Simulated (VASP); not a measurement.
# MoSeS (P-3m1) in VASP: further runs

Runs on MoSeS. Level: PBEsol. Tasks: single point.

All numbers are computed with VASP 6.6.1; they aren't measurements. Logs are shortened: lines on timing, memory, paths and dates and some standing lists are left out, and cuts for length are marked.

## Step 1: The cell of the first run

The structure is trigonal, space group P-3m1 (No. 164). The conventional cell has a = 3.241 Å, b = 3.241 Å, c = 12.872 Å, α = 90.00°, β = 90.00°, γ = 120.00°. Within 3.3 Å of Mo (site symmetry 3m) lie 3 S at 2.41 Å and 3 Se at 2.52 Å and 6 Mo at 3.24 Å. Se (site symmetry 3m) has 3 Mo at 2.52 Å and 1 S at 3.21 Å and 6 Se at 3.24 Å within 3.3 Å. S (site symmetry 3m) has 3 Mo at 2.41 Å and 1 Se at 3.21 Å and 6 S at 3.24 Å within 3.3 Å.

## Step 2: Single point, PBEsol

The input, INCAR:

```
PREC = Accurate
ENCUT = 500
EDIFF = 1E-6
ISMEAR = -1
SIGMA = 0.2
LREAL = F
LASPH = T
NELM = 120
ALGO = Normal
ISIF = 2
LWAVE = F
LCHARG = F
GGA = PS
NBANDS = 35
GGA_COMPAT = F
```

The input, KPOINTS:

```
Automatic mesh
0
Gamma
  6 6 2
```

The input, POSCAR:

```
MoSeS
1.0
    3.2414956821      0.0000000000      0.0000000000
   -1.6207478410      2.8072176070      0.0000000000
    0.0000000000      0.0000000000     12.8718520875
Mo Se S
2 2 2
Direct
    0.0000000000      0.0000000000      0.2625184938
    0.0000000000      0.0000000000      0.7374815062
    0.6666666667      0.3333333333      0.8687443065
    0.3333333333      0.6666666667      0.1312556935
    0.3333333333      0.6666666667      0.3806468592
    0.6666666667      0.3333333333      0.6193531408
```

Potentials or basis: VASP PAW PBE potentials, release 64 (Mo_sv, Se, S).

Started as:

```console
> cat potpaw_PBE.64/Mo_sv/POTCAR potpaw_PBE.64/Se/POTCAR potpaw_PBE.64/S/POTCAR > POTCAR
> mpirun -np 1 vasp_std > vasp.out
```

OUTCAR:

```text
PREC = Accurate
   ENCUT = 500
   EDIFF = 1E-6
   ISMEAR = -1
   LREAL = F
   LASPH = T
   NELM = 120
   ISIF = 2
   GGA = PS

 ion  position               nearest neighbor table
   1  0.000  0.000  0.263-   5 2.41   5 2.41   5 2.41   4 2.52   4 2.52   4 2.52
   2  0.000  0.000  0.737-   6 2.41   6 2.41   6 2.41   3 2.52   3 2.52   3 2.52
   3  0.667  0.333  0.869-   2 2.52   2 2.52   2 2.52
   4  0.333  0.667  0.131-   1 2.52   1 2.52   1 2.52
   5  0.333  0.667  0.381-   1 2.41   1 2.41   1 2.41
   6  0.667  0.333  0.619-   2 2.41   2 2.41   2 2.41

  LATTYP: Found a hexagonal cell.
 ALAT       =     3.2414956821
 C/A-ratio  =     3.9709607385

  Lattice vectors:

 A1 = (   3.2414956821,   0.0000000000,   0.0000000000)
 A2 = (  -1.6207478410,   2.8072176070,   0.0000000000)
 A3 = (   0.0000000000,   0.0000000000,  12.8718520875)

Analysis of symmetry for initial positions (statically):
=====================================================================
 Subroutine PRICEL returns:
 Original cell was already a primitive cell.

 Routine SETGRP: Setting up the symmetry group for a
 hexagonal supercell.

 Subroutine GETGRP returns: Found 12 space group operations
 (whereof 12 operations were pure point group operations)
 out of a pool of 24 trial point group operations.

The static configuration has the point symmetry D_3d.

Analysis of symmetry for dynamics (positions and initial velocities):
=====================================================================
 Subroutine PRICEL returns:
 Original cell was already a primitive cell.

 Routine SETGRP: Setting up the symmetry group for a
 hexagonal supercell.

 Subroutine GETGRP returns: Found 12 space group operations
 (whereof 12 operations were pure point group operations)
 out of a pool of 24 trial point group operations.

The dynamic configuration has the point symmetry D_3d.

 Subroutine INISYM returns: Found 12 space group operations
 (whereof 12 operations are pure point group operations),
 and found     1 'primitive' translations

----------------------------------------------------------------------------------------

                                     Primitive cell
[... 85 lines left out ...]
   LASPH  =      T    aspherical Exc in radial PAW
   ENCUT  =  500.0 eV  36.75 Ry    6.06 a.u.   5.91  5.91 23.47*2*pi/ulx,y,z
   NELM   =    120;   NELMIN=  2; NELMDL= -5     # of ELM steps
   EDIFF  = 0.1E-05   stopping-criterion for ELM
   LREAL  =      F    real-space projection
   EDIFFG = 0.1E-04   stopping-criterion for IOM
   NSW    =      0    number of steps for IOM
   IBRION =     -1    ionic relax: 0-MD 1-quasi-New 2-CG
   NFREE  =      0    steps in history (QN), initial steepest desc. (CG)
   ISIF   =      2    stress and relaxation
   ISYM   =      2    0-nonsym 1-usesym 2-fastsym
   POTIM  = 0.5000    time-step for ionic-motion
   TEBEG  =    0.0;   TEEND  =   0.0 temperature during run
   PSTRESS=    0.0 pullay stress
   NELECT =      52.0000    total number of electrons
   NUPDOWN=      -1.0000    fix difference up-down
   EMIN   =  10.00;   EMAX   =-10.00  energy-range for DOS
   EFERMI =   0.00;   METHOD = LEGACY
   ISMEAR =    -1;   SIGMA  =   0.20  broadening in eV -4-tet -1-fermi 0-gaus
   EFERMI_NEDOS =   21; number of points for ismear=-14 and -15
   IALGO  =     38    algorithm
   IMIX   =      4    mixing-type and parameters
     AMIX     =   0.40;   BMIX     =  1.00
     AMIX_MAG =   1.60;   BMIX_MAG =  1.00
  volume/ion in A,a.u.               =      19.52       131.74
  Fermi-wavevector in a.u.,A,eV,Ry     =   1.248883  2.360047 21.221126  1.559709
  Thomas-Fermi vector in A             =   2.382949
   LORBIT       =      0    0 simple, 1 ext, 2 COOP (PROOUT), +10 PAW based schemes
   GGA     = PS    functional components
   LHFCALC =     F    Hartree Fock is set to
   AEXX    =    0.0000 exact exchange contribution
   IVDW    =     0    specifies the selected vdW correction
   LEPSILON=     F    determine dielectric tensor
   LRPA    =     F    only Hartree local field effects (RPA)
 non-spin polarized calculation
  energy-cutoff  :      500.00
  volume of cell :      117.13
 maximum number of plane-waves:      3000
 NGX is ok and might be reduce to    24
   NGX = 11   NGY = 11   NGZ = 47

 number of electron      51.9999999 magnetization

 Free energy of the ion-electron system (eV)
  ---------------------------------------------------
  ext. energy  EPLUGINS =         0.00000000
  ---------------------------------------------------
  free energy    TOTEN  =       -44.98706446 eV

  energy without entropy =      -44.93173090  energy(sigma->0) =      -44.95939768

 E-fermi :   6.8416     XC(G=0): -10.7346

 val. band max:        6.6814535190   @ k =   0.0000   0.0000   0.0000
 cond. band min:       7.4457129757   @ k =   0.1667   0.1667   0.0000
 fundamental gap:      0.7642594567
 Fermi energy:         6.8415678734

 k-point     1 :       0.0000    0.0000    0.0000
  band No.  band energies     occupation
      1     -54.7174      2.00000
      2     -54.7174      2.00000
      3     -28.9110      2.00000
      4     -28.9110      2.00000
      5     -28.7050      2.00000
      6     -28.7050      2.00000
[... 521 lines left out ...]
     34      10.5814      0.00000
     35      12.5045      0.00000

------------------------ aborting loop because EDIFF is reached ----------------------------------------

  FORCE on cell =-STRESS in cart. coord.  units (eV):
  Direction    XX          YY          ZZ          XY          YZ          ZX
  --------------------------------------------------------------------------------------
  -------------------------------------------------------------------------------------
  Total       -1.8629985     -1.8629985     -0.5599517     -0.0000000      0.0000000      0.0000000
  in kB      -25.4835848    -25.4835848     -7.6594681     -0.0000000      0.0000000      0.0000000
  external PRESSURE =     -19.5422126 kB  Pullay stress =       0.0000000 kB

 VOLUME and BASIS-vectors are now :
 -----------------------------------------------------------------------------
  energy-cutoff  :      500.00
  volume of cell :      117.13
      direct lattice vectors                 reciprocal lattice vectors
     3.241495682  0.000000000  0.000000000     0.308499563  0.178112305  0.000000000
    -1.620747841  2.807217607  0.000000000     0.000000000  0.356224611  0.000000000
     0.000000000  0.000000000 12.871852088     0.000000000  0.000000000  0.077688898

 POSITION                                       TOTAL-FORCE (eV/Angst)
 -----------------------------------------------------------------------------------
      0.00000      0.00000      3.37910        -0.000000      0.000000      0.162403
      0.00000      0.00000      9.49275         0.000000      0.000000     -0.162403
      1.62075      0.93574     11.18235         0.000000      0.000000     -0.040680
     -0.00000      1.87148      1.68950        -0.000000      0.000000      0.040680
     -0.00000      1.87148      4.89963        -0.000000      0.000000     -0.187615
      1.62075      0.93574      7.97222         0.000000     -0.000000      0.187615
 -----------------------------------------------------------------------------------
    total drift:                               -0.000000      0.000000      0.000000

  FREE ENERGIE OF THE ION-ELECTRON SYSTEM (eV)
  ---------------------------------------------------
  free  energy   TOTEN  =       -44.9870644609 eV

  energy  without entropy=      -44.9317309041  energy(sigma->0) =      -44.95939768
```

OSZICAR:

```text
N       E                     dE             d eps       ncg     rms          rms(c)
DAV:   1     0.423593880084E+03    0.42359E+03   -0.28250E+04  1092   0.135E+03
DAV:   2    -0.253156298329E+02   -0.44891E+03   -0.43407E+03  1202   0.353E+02
DAV:   3    -0.471785072395E+02   -0.21863E+02   -0.21430E+02  1177   0.705E+01
DAV:   4    -0.475887243831E+02   -0.41022E+00   -0.40883E+00  1200   0.971E+00
DAV:   5    -0.475950761356E+02   -0.63518E-02   -0.63506E-02  1141   0.124E+00    0.306E+01
DAV:   6    -0.457494219819E+02    0.18457E+01   -0.10622E+01  1062   0.208E+01    0.967E+00
DAV:   7    -0.453920476416E+02    0.35737E+00   -0.52458E+00  1061   0.139E+01    0.736E+00
DAV:   8    -0.449907805054E+02    0.40127E+00   -0.84355E-01  1060   0.606E+00    0.274E+00
DAV:   9    -0.449943500126E+02   -0.35695E-02   -0.12371E-01  1138   0.174E+00    0.116E+00
DAV:  10    -0.449872645235E+02    0.70855E-02   -0.31911E-02  1076   0.120E+00    0.383E-01
DAV:  11    -0.449872109652E+02    0.53558E-04   -0.18147E-03  1079   0.233E-01    0.179E-01
DAV:  12    -0.449870524736E+02    0.15849E-03   -0.44544E-04  1117   0.123E-01    0.700E-02
DAV:  13    -0.449870612408E+02   -0.87672E-05   -0.90657E-05  1112   0.427E-02    0.138E-02
DAV:  14    -0.449870637899E+02   -0.25491E-05   -0.44018E-06  1018   0.962E-03    0.119E-02
DAV:  15    -0.449870644609E+02   -0.67099E-06   -0.11352E-06   729   0.632E-03
   1 F= -.44987064E+02 E0= -.44959398E+02  d E =-.553336E-01
```

stdout:

```text
POSCAR found type information on POSCAR MoSeS
 POSCAR found :  3 types and       6 ions
 scaLAPACK will be used
 -----------------------------------------------------------------------------
|                                                                             |
|                                                                             |
|     You enforced a specific xc type in the INCAR file but a different       |
|     I HOPE YOU KNOW WHAT YOU ARE DOING!                                     |
|                                                                             |
 -----------------------------------------------------------------------------

 LDA part: xc-table for (Slater+PW92), standard interpolation
 POSCAR, INCAR and KPOINTS ok, starting setup
 FFT: planning ... GRIDC
 FFT: planning ... GRID_SOFT
 FFT: planning ... GRID
 WAVECAR not read
 entering main loop
```

Wall time 38 s (1 thread of Intel Xeon 8481C, shared host); peak memory 0.24 GiB.

What came out:

| Item | Value |
| --- | --- |
| Free energy | -44.9871 eV |
| Pressure | -2.0 GPa |
| Largest force | 0.188 eV/Å |
| Band gap on the k mesh | 0.76 eV (least direct gap 1.55 eV) |

Forces on the atoms (eV/Å):
```
Mo   0.000  0.000  0.162
Mo   0.000  0.000 -0.162
Se   0.000  0.000 -0.041
Se   0.000  0.000  0.041
S    0.000  0.000 -0.188
S    0.000  0.000  0.188
```

Levels at points of the mesh, in eV from the valence-band top:
```
           k point  band 24  band 25  band 26  band 27  band 28  band 29
(0.00, 0.00, 0.00)    -1.44    -1.14     0.00     2.06     2.06     2.20
(0.50, 0.00, 0.00)    -1.53    -1.39    -1.17     1.39     1.43     1.82
(0.00, 0.00, 0.50)    -1.93    -0.65    -0.06     2.08     2.08     2.18
(0.50, 0.00, 0.50)    -1.47    -1.36    -1.19     1.41     1.41     1.74
```

Caveat: the PAW data sets were made with another functional, which shifts forces and pressure a little; this functional lacks dispersion, which binds layers or chains, so the pressure and a relaxed spacing across them are unreliable.

## Step 3: Single point, PBEsol

The input, INCAR:

```
SYSTEM = MoSeS
PREC = Accurate
ENCUT = 500
EDIFF = 1E-6
ISMEAR = 1
SIGMA = 0.001
LREAL = .False.
LASPH = .True.
NELM = 120
ALGO = Normal
ISIF = 2
LWAVE = .False.
LCHARG = .False.
GGA = PS
NBANDS = 35
GGA_COMPAT = .False.
```

The input, KPOINTS:

```
regular mesh
0
Gamma
  6 6 2
  0 0 0
```

POSCAR is that of step 2.

Potentials or basis: VASP PAW PBE potentials, release 64 (Mo_sv, Se, S).

Started as:

```console
> cat potpaw_PBE.64/Mo_sv/POTCAR potpaw_PBE.64/Se/POTCAR potpaw_PBE.64/S/POTCAR > POTCAR
> mpirun -np 1 vasp_std > vasp.out
```

Run time: 57 s. Hardware: 1 thread of Intel Xeon 8481C, shared host; peak memory 0.24 GiB.

It converged, with:

* Free energy: -44.9745 eV
* Pressure: -2.0 GPa
* Largest force: 0.161 eV/Å
* Band gap on the k mesh: 0.76 eV (least direct gap 1.56 eV)

Forces in eV/Å, atoms in the order of the input:
```
Mo   0.000  0.000  0.104
Mo   0.000  0.000 -0.104
Se   0.000  0.000 -0.062
Se   0.000  0.000  0.062
S    0.000  0.000 -0.161
S    0.000  0.000  0.161
```

Stress tensor (GPa, compression positive):
```
-2.67  0.00  0.00
 0.00 -2.67  0.00
 0.00  0.00 -0.63
```

Levels at points of the mesh, in eV from the valence-band top:
| k point | band 24 | band 25 | band 26 | band 27 | band 28 | band 29 |
| --- | --- | --- | --- | --- | --- | --- |
| (0.00, 0.00, 0.00) | -1.45 | -1.15 | 0.00 | 2.06 | 2.06 | 2.20 |
| (0.50, 0.00, 0.00) | -1.53 | -1.39 | -1.17 | 1.39 | 1.42 | 1.81 |
| (0.00, 0.00, 0.50) | -1.93 | -0.66 | -0.06 | 2.08 | 2.08 | 2.17 |
| (0.50, 0.00, 0.50) | -1.47 | -1.37 | -1.19 | 1.40 | 1.41 | 1.74 |

Caveat: the PAW data sets were made with another functional, which shifts forces and pressure a little; this functional lacks dispersion, which binds layers or chains, so the pressure and a relaxed spacing across them are unreliable. A k mesh can miss the band edges.
